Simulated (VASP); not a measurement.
# NbRu (P4/mmm) in VASP: single point with r2SCAN

Aim: the single point of NbRu with r2SCAN.

Program: VASP 6.6.1. These are calculated values, not measurements. Logs are shortened: lines on timing, memory, paths and dates and some standing lists are left out, and cuts for length are marked.

### 1 The cell of the first run

It takes space group P4/mmm (No. 123, tetragonal). The conventional cell has a = 3.000 Å, b = 3.000 Å, c = 3.211 Å, α = 90.00°, β = 90.00°, γ = 90.00°. Within 3.5 Å of Nb (site symmetry 4/mmm) lie 8 Ru at 2.66 Å and 6 Nb at 3.00 to 3.21 Å. Within 3.5 Å of Ru (site symmetry 4/mmm) lie 8 Nb at 2.66 Å and 6 Ru at 3.00 to 3.21 Å.

### 2 Single point, r2SCAN (strain +0.000 along x and y, -0.050 along z)

POSCAR

```
NbRu
1.0
    3.0000000000      0.0000000000      0.0000000000
    0.0000000000      3.0000000000      0.0000000000
    0.0000000000      0.0000000000      3.2110000000
Nb Ru
1 1
Direct
    0.0000000000      0.0000000000      0.0000000000
    0.5000000000      0.5000000000      0.5000000000
```

INCAR.step1

```
SYSTEM = NbRu
  PREC = Accurate
  ENCUT = 520
  ISMEAR = 0
  SIGMA = 0.15
  LREAL = .FALSE.
  LASPH = .TRUE.
  NELM = 60
  NBANDS = 20
  GGA = PE
  ALGO = Normal
  EDIFF = 1E-4
  LWAVE = .TRUE.
  LCHARG = .FALSE.
```

INCAR.step2

```
SYSTEM = NbRu
  PREC = Accurate
  ENCUT = 520
  EDIFF = 1E-6
  ISMEAR = 0
  SIGMA = 0.15
  LREAL = .FALSE.
  LASPH = .TRUE.
  NELM = 60
  ALGO = Normal
  ISIF = 2
  LWAVE = .FALSE.
  LCHARG = .FALSE.
  METAGGA = R2SCAN
  LMIXTAU = .TRUE.
  NBANDS = 20
  ISTART = 1
```

KPOINTS

```
regular mesh
0
G
  16 16 14
  0 0 0
```

Potentials or basis: VASP PAW PBE potentials, release 64 (Nb_sv, Ru_pv).

Launch:

```sh
> cat potpaw_PBE.64/Nb_sv/POTCAR potpaw_PBE.64/Ru_pv/POTCAR > POTCAR
> cp INCAR.step1 INCAR
> mpirun -np 1 vasp_std > vasp.out
> cp INCAR.step2 INCAR
> mpirun -np 1 vasp_std > vasp.out
```

OUTCAR:

```text
SYSTEM = NbRu
   PREC = Accurate
   ENCUT = 520
   EDIFF = 1E-6
   ISMEAR = 0
   LREAL = .FALSE.
   LASPH = .TRUE.
   NELM = 60
   ISIF = 2
   METAGGA = R2SCAN
   ISTART = 1

 ion  position               nearest neighbor table
   1  0.000  0.000  0.000-   2 2.66   2 2.66   2 2.66   2 2.66   2 2.66   2 2.66   2 2.66   2 2.66

   2  0.500  0.500  0.500-   1 2.66   1 2.66   1 2.66   1 2.66   1 2.66   1 2.66   1 2.66   1 2.66

  LATTYP: Found a simple tetragonal cell.
 ALAT       =     3.0000000000
 C/A-ratio  =     1.0703333333

  Lattice vectors:

 A1 = (   3.0000000000,   0.0000000000,   0.0000000000)
 A2 = (   0.0000000000,   3.0000000000,   0.0000000000)
 A3 = (   0.0000000000,   0.0000000000,   3.2110000000)

Analysis of symmetry for initial positions (statically):
=====================================================================
 Subroutine PRICEL returns:
 Original cell was already a primitive cell.

 Routine SETGRP: Setting up the symmetry group for a
 simple tetragonal supercell.

 Subroutine GETGRP returns: Found 16 space group operations
 (whereof 16 operations were pure point group operations)
 out of a pool of 16 trial point group operations.

The static configuration has the point symmetry D_4h.

Analysis of symmetry for dynamics (positions and initial velocities):
=====================================================================
 Subroutine PRICEL returns:
 Original cell was already a primitive cell.

 Routine SETGRP: Setting up the symmetry group for a
 simple tetragonal supercell.

 Subroutine GETGRP returns: Found 16 space group operations
 (whereof 16 operations were pure point group operations)
 out of a pool of 16 trial point group operations.

The dynamic configuration has the point symmetry D_4h.

 Subroutine INISYM returns: Found 16 space group operations
 (whereof 16 operations are pure point group operations),
 and found     1 'primitive' translations

----------------------------------------------------------------------------------------

                                     Primitive cell

  volume of cell :      28.8990

  direct lattice vectors                    reciprocal lattice vectors
     3.000000000  0.000000000  0.000000000     0.333333333  0.000000000  0.000000000
     0.000000000  3.000000000  0.000000000     0.000000000  0.333333333  0.000000000
     0.000000000  0.000000000  3.211000000     0.000000000  0.000000000  0.311429461

  length of vectors
     3.000000000  3.000000000  3.211000000     0.333333333  0.333333333  0.311429461

  position of ions in fractional coordinates (direct lattice)
     0.000000000  0.000000000  0.000000000
     0.500000000  0.500000000  0.500000000

  ion indices of the primitive-cell ions
   primitive index   ion index
                 1           1
                 2           2

----------------------------------------------------------------------------------------

 KPOINTS: regular mesh

Automatic generation of k-mesh.
 Grid dimensions read from file:
 generate k-points for:   16   16   14

 Generating k-lattice:

  Cartesian coordinates                     Fractional coordinates (reciprocal lattice)
     0.020833333  0.000000000  0.000000000     0.062500000  0.000000000  0.000000000
     0.000000000  0.020833333  0.000000000     0.000000000  0.062500000  0.000000000
     0.000000000  0.000000000  0.022244962     0.000000000  0.000000000  0.071428571

  Length of vectors
     0.020833333  0.020833333  0.022244962

  Shift w.r.t. Gamma in fractional coordinates (k-lattice)
     0.000000000  0.000000000  0.000000000

 Subroutine IBZKPT returns following result:
 ===========================================

 Found    360 irreducible k-points:

 Following reciprocal coordinates:
            Coordinates               Weight
  0.000000  0.000000  0.000000      1.000000
  0.062500  0.000000  0.000000      4.000000
  0.125000  0.000000  0.000000      4.000000
  0.187500  0.000000  0.000000      4.000000
  0.250000  0.000000  0.000000      4.000000
  0.312500  0.000000  0.000000      4.000000
[... 16 lines left out ...]
  0.437500  0.125000  0.000000      8.000000
  0.500000  0.125000  0.000000      4.000000
 [... further k-points ...]
   k-points           NKPTS =    360   k-points in BZ     NKDIM =    360   number of bands    NBANDS=     20
   number of dos      NEDOS =    301   number of ions     NIONS =      2
   total plane-waves  NPLWV =  13824
   dimension x,y,z NGX =    24 NGY =   24 NGZ =   24
   dimension x,y,z NGXF=    48 NGYF=   48 NGZF=   48
   ions per type =               1   1
   NGX,Y,Z   is equivalent  to a cutoff of  13.30, 13.30, 12.43 a.u.
   NGXF,Y,Z  is equivalent  to a cutoff of  26.60, 26.60, 24.85 a.u.
 SYSTEM =  NbRu
   PREC   = accura    normal or accurate (medium, high low for compatibility)
   ISTART =      1    job   : 0-new  1-cont  2-samecut
   ICHARG =      0    charge: 1-file 2-atom 10-const
   ISPIN  =      1    spin polarized calculation?
   LNONCOLLINEAR =      F non collinear calculations
   LSORBIT =      F    spin-orbit coupling
   LASPH  =      T    aspherical Exc in radial PAW
   ENCUT  =  520.0 eV  38.22 Ry    6.18 a.u.   5.58  5.58  5.97*2*pi/ulx,y,z
   NELM   =     60;   NELMIN=  2; NELMDL=  0     # of ELM steps
   EDIFF  = 0.1E-05   stopping-criterion for ELM
   LREAL  =      F    real-space projection
   EDIFFG = 0.1E-04   stopping-criterion for IOM
   NSW    =      0    number of steps for IOM
   IBRION =     -1    ionic relax: 0-MD 1-quasi-New 2-CG
   NFREE  =      0    steps in history (QN), initial steepest desc. (CG)
   ISIF   =      2    stress and relaxation
   ISYM   =      2    0-nonsym 1-usesym 2-fastsym
   POTIM  = 0.5000    time-step for ionic-motion
   TEBEG  =    0.0;   TEEND  =   0.0 temperature during run
   PSTRESS=    0.0 pullay stress
   NELECT =      27.0000    total number of electrons
   NUPDOWN=      -1.0000    fix difference up-down
   EMIN   =  10.00;   EMAX   =-10.00  energy-range for DOS
   EFERMI =   0.00;   METHOD = LEGACY
   ISMEAR =     0;   SIGMA  =   0.15  broadening in eV -4-tet -1-fermi 0-gaus
   EFERMI_NEDOS =   21; number of points for ismear=-14 and -15
   IALGO  =     38    algorithm
   IMIX   =      4    mixing-type and parameters
     AMIX     =   0.40;   BMIX     =  1.00
     AMIX_MAG =   1.60;   BMIX_MAG =  1.00
  volume/ion in A,a.u.               =      14.45        97.51
  Fermi-wavevector in a.u.,A,eV,Ry     =   1.600424  3.024363 34.849392  2.561358
  Thomas-Fermi vector in A             =   2.697562
   LORBIT       =      0    0 simple, 1 ext, 2 COOP (PROOUT), +10 PAW based schemes
   METAGGA = R2SCAN    functional components
   LHFCALC =     F    Hartree Fock is set to
   AEXX    =    0.0000 exact exchange contribution
   IVDW    =     0    specifies the selected vdW correction
   LEPSILON=     F    determine dielectric tensor
   LRPA    =     F    only Hartree local field effects (RPA)
 non-spin polarized calculation
 Gauss-broadening in eV      SIGMA  =   0.15
  energy-cutoff  :      520.00
  volume of cell :       28.90
 maximum number of plane-waves:       804
 NGX is ok and might be reduce to    24
   NGX = 11   NGY = 11   NGZ = 11

 number of electron      27.0000001 magnetization

 Free energy of the ion-electron system (eV)
  ---------------------------------------------------
  ext. energy  EPLUGINS =         0.00000000
  ---------------------------------------------------
  free energy    TOTEN  =       -50.53508769 eV

  energy without entropy =      -50.51212757  energy(sigma->0) =      -50.52360763

 E-fermi :  14.1011     XC(G=0): -14.9772

 val. band max:       14.1004457214   @ k =   0.3125   0.3125   0.4286
 cond. band min:      14.1010624886   @ k =   0.2500   0.0625   0.4286
 fundamental gap:      0.0006167672
 Fermi energy:        14.1010609593

 k-point     1 :       0.0000    0.0000    0.0000
  band No.  band energies     occupation
      1     -43.2149      2.00000
      2     -30.5163      2.00000
      3     -30.4586      2.00000
      4     -30.4586      2.00000
      5     -18.3954      2.00000
      6     -18.2576      2.00000
[... 12 lines left out ...]
     19      22.4542      0.00000
     20      23.0476      0.00000

 k-point     2 :       0.0625    0.0000    0.0000
  band No.  band energies     occupation
      1     -43.2127      2.00000
      2     -30.5149      2.00000
      3     -30.4658      2.00000
      4     -30.4575      2.00000
      5     -18.3953      2.00000
      6     -18.2870      2.00000
[... 12 lines left out ...]
     19      22.7085      0.00000
     20      22.9472      0.00000

 k-point     3 :       0.1250    0.0000    0.0000
  band No.  band energies     occupation
      1     -43.2064      2.00000
      2     -30.5109      2.00000
      3     -30.4859      2.00000
      4     -30.4542      2.00000
      5     -18.3951      2.00000
      6     -18.3699      2.00000
[... 12 lines left out ...]
     19      22.7076      0.00000
     20      23.3487      0.00000

 k-point     4 :       0.1875    0.0000    0.0000
  band No.  band energies     occupation
      1     -43.1970      2.00000
      2     -30.5160      2.00000
      3     -30.5049      2.00000
      4     -30.4493      2.00000
      5     -18.4923      2.00000
      6     -18.3947      2.00000
[... 12 lines left out ...]
     19      22.3577      0.00000
     20      22.7110      0.00000

 k-point     5 :       0.2500    0.0000    0.0000
  band No.  band energies     occupation
      1     -43.1859      2.00000
      2     -30.5511      2.00000
      3     -30.4979      2.00000
      4     -30.4436      2.00000
      5     -18.6342      2.00000
      6     -18.3943      2.00000
[... 12 lines left out ...]
     19      21.3425      0.00000
     20      22.7093      0.00000
[... 353 lines left out ...]
      6     -18.3852      2.00000
[... 12 lines left out ...]
     19      21.1252      0.00000
     20      22.7090      0.00000

 k-point    22 :       0.3750    0.1250    0.0000
  band No.  band energies     occupation
      1     -43.1546      2.00000
      2     -30.6183      2.00000
      3     -30.4812      2.00000
      4     -30.4671      2.00000
      5     -18.8670      2.00000
      6     -18.3829      2.00000
[... 12 lines left out ...]
     19      20.3286      0.00000
     20      22.7088      0.00000

 k-point    23 :       0.4375    0.1250    0.0000
  band No.  band energies     occupation
      1     -43.1479      2.00000
      2     -30.6385      2.00000
      3     -30.4774      2.00000
      4     -30.4650      2.00000
      5     -18.9406      2.00000
      6     -18.3814      2.00000
[... 12 lines left out ...]
     19      19.9009      0.00000
     20      22.7087      0.00000

 k-point    24 :       0.5000    0.1250    0.0000
  band No.  band energies     occupation
      1     -43.1456      2.00000
      2     -30.6456      2.00000
      3     -30.4761      2.00000
      4     -30.4643      2.00000
      5     -18.9663      2.00000
      6     -18.3809      2.00000
[... 12 lines left out ...]
     19      19.7889      0.00000
     20      22.7087      0.00000

 [... further k-points ...]
[... 5 lines left out ...]
  --------------------------------------------------------------------------------------
  -------------------------------------------------------------------------------------
  Total        4.5702033      4.5702033      5.3544732      0.0000000      0.0000000     -0.0000000
  in kB      253.3747255    253.3747255    296.8551040      0.0000000      0.0000000     -0.0000000
  external PRESSURE =     267.8681850 kB  Pullay stress =       0.0000000 kB

 VOLUME and BASIS-vectors are now :
 -----------------------------------------------------------------------------
  energy-cutoff  :      520.00
  volume of cell :       28.90
      direct lattice vectors                 reciprocal lattice vectors
     3.000000000  0.000000000  0.000000000     0.333333333  0.000000000  0.000000000
     0.000000000  3.000000000  0.000000000     0.000000000  0.333333333  0.000000000
     0.000000000  0.000000000  3.211000000     0.000000000  0.000000000  0.311429461

 POSITION                                       TOTAL-FORCE (eV/Angst)
 -----------------------------------------------------------------------------------
      0.00000      0.00000      0.00000         0.000000      0.000000      0.000000
      1.50000      1.50000      1.60550         0.000000      0.000000      0.000000
 -----------------------------------------------------------------------------------
    total drift:                                0.000000      0.000000     -0.000000

  FREE ENERGIE OF THE ION-ELECTRON SYSTEM (eV)
  ---------------------------------------------------
  free  energy   TOTEN  =       -50.5350876912 eV

  energy  without entropy=      -50.5121275676  energy(sigma->0) =      -50.52360763
```

It took 7.6 min on 1 thread of Intel Xeon Platinum 8375C at 2.90GHz (Ice Lake), shared host; peak memory 0.31 GiB.

What came out:

```
Free energy            : -50.5351 eV
Pressure               : 26.8 GPa
Band gap on the k mesh : zero (an odd number of electrons rules out a gap without spin polarisation)
```

Stress tensor (GPa, compression positive):
```
25.34  0.00  0.00
 0.00 25.34  0.00
 0.00  0.00 29.69
```

Levels at points of the mesh, in eV from the Fermi level:
```tsv
k point	band 9	band 10	band 11	band 12	band 13	band 14	band 15	band 16	band 17	band 18
(0.00, 0.00, 0.00)	-6.85	-6.69	-2.85	-2.85	-2.17	0.55	1.59	4.10	4.20	4.20
(0.50, 0.00, 0.00)	-4.35	-4.32	-2.89	-2.71	-2.48	-1.57	-0.84	-0.02	1.98	1.99
(0.50, 0.50, 0.00)	-6.54	-5.19	-5.19	0.24	0.96	1.82	1.82	2.48	4.36	4.64
(0.00, 0.00, 0.50)	-4.71	-4.60	-3.08	-2.31	-2.31	-1.27	0.18	0.18	0.68	2.45
(0.50, 0.00, 0.50)	-6.40	-4.37	-4.33	-0.63	0.48	1.16	1.17	1.31	3.89	4.42
(0.50, 0.50, 0.50)	-3.83	-3.83	-3.62	-3.15	-3.15	-0.23	0.30	3.79	4.47	8.51
```

Caveat: the cell differs from its parent crystal (strain +0.000 along x and y, -0.050 along z); the cell stands under pressure; the PAW data sets were made with another functional, which shifts forces and pressure a little.
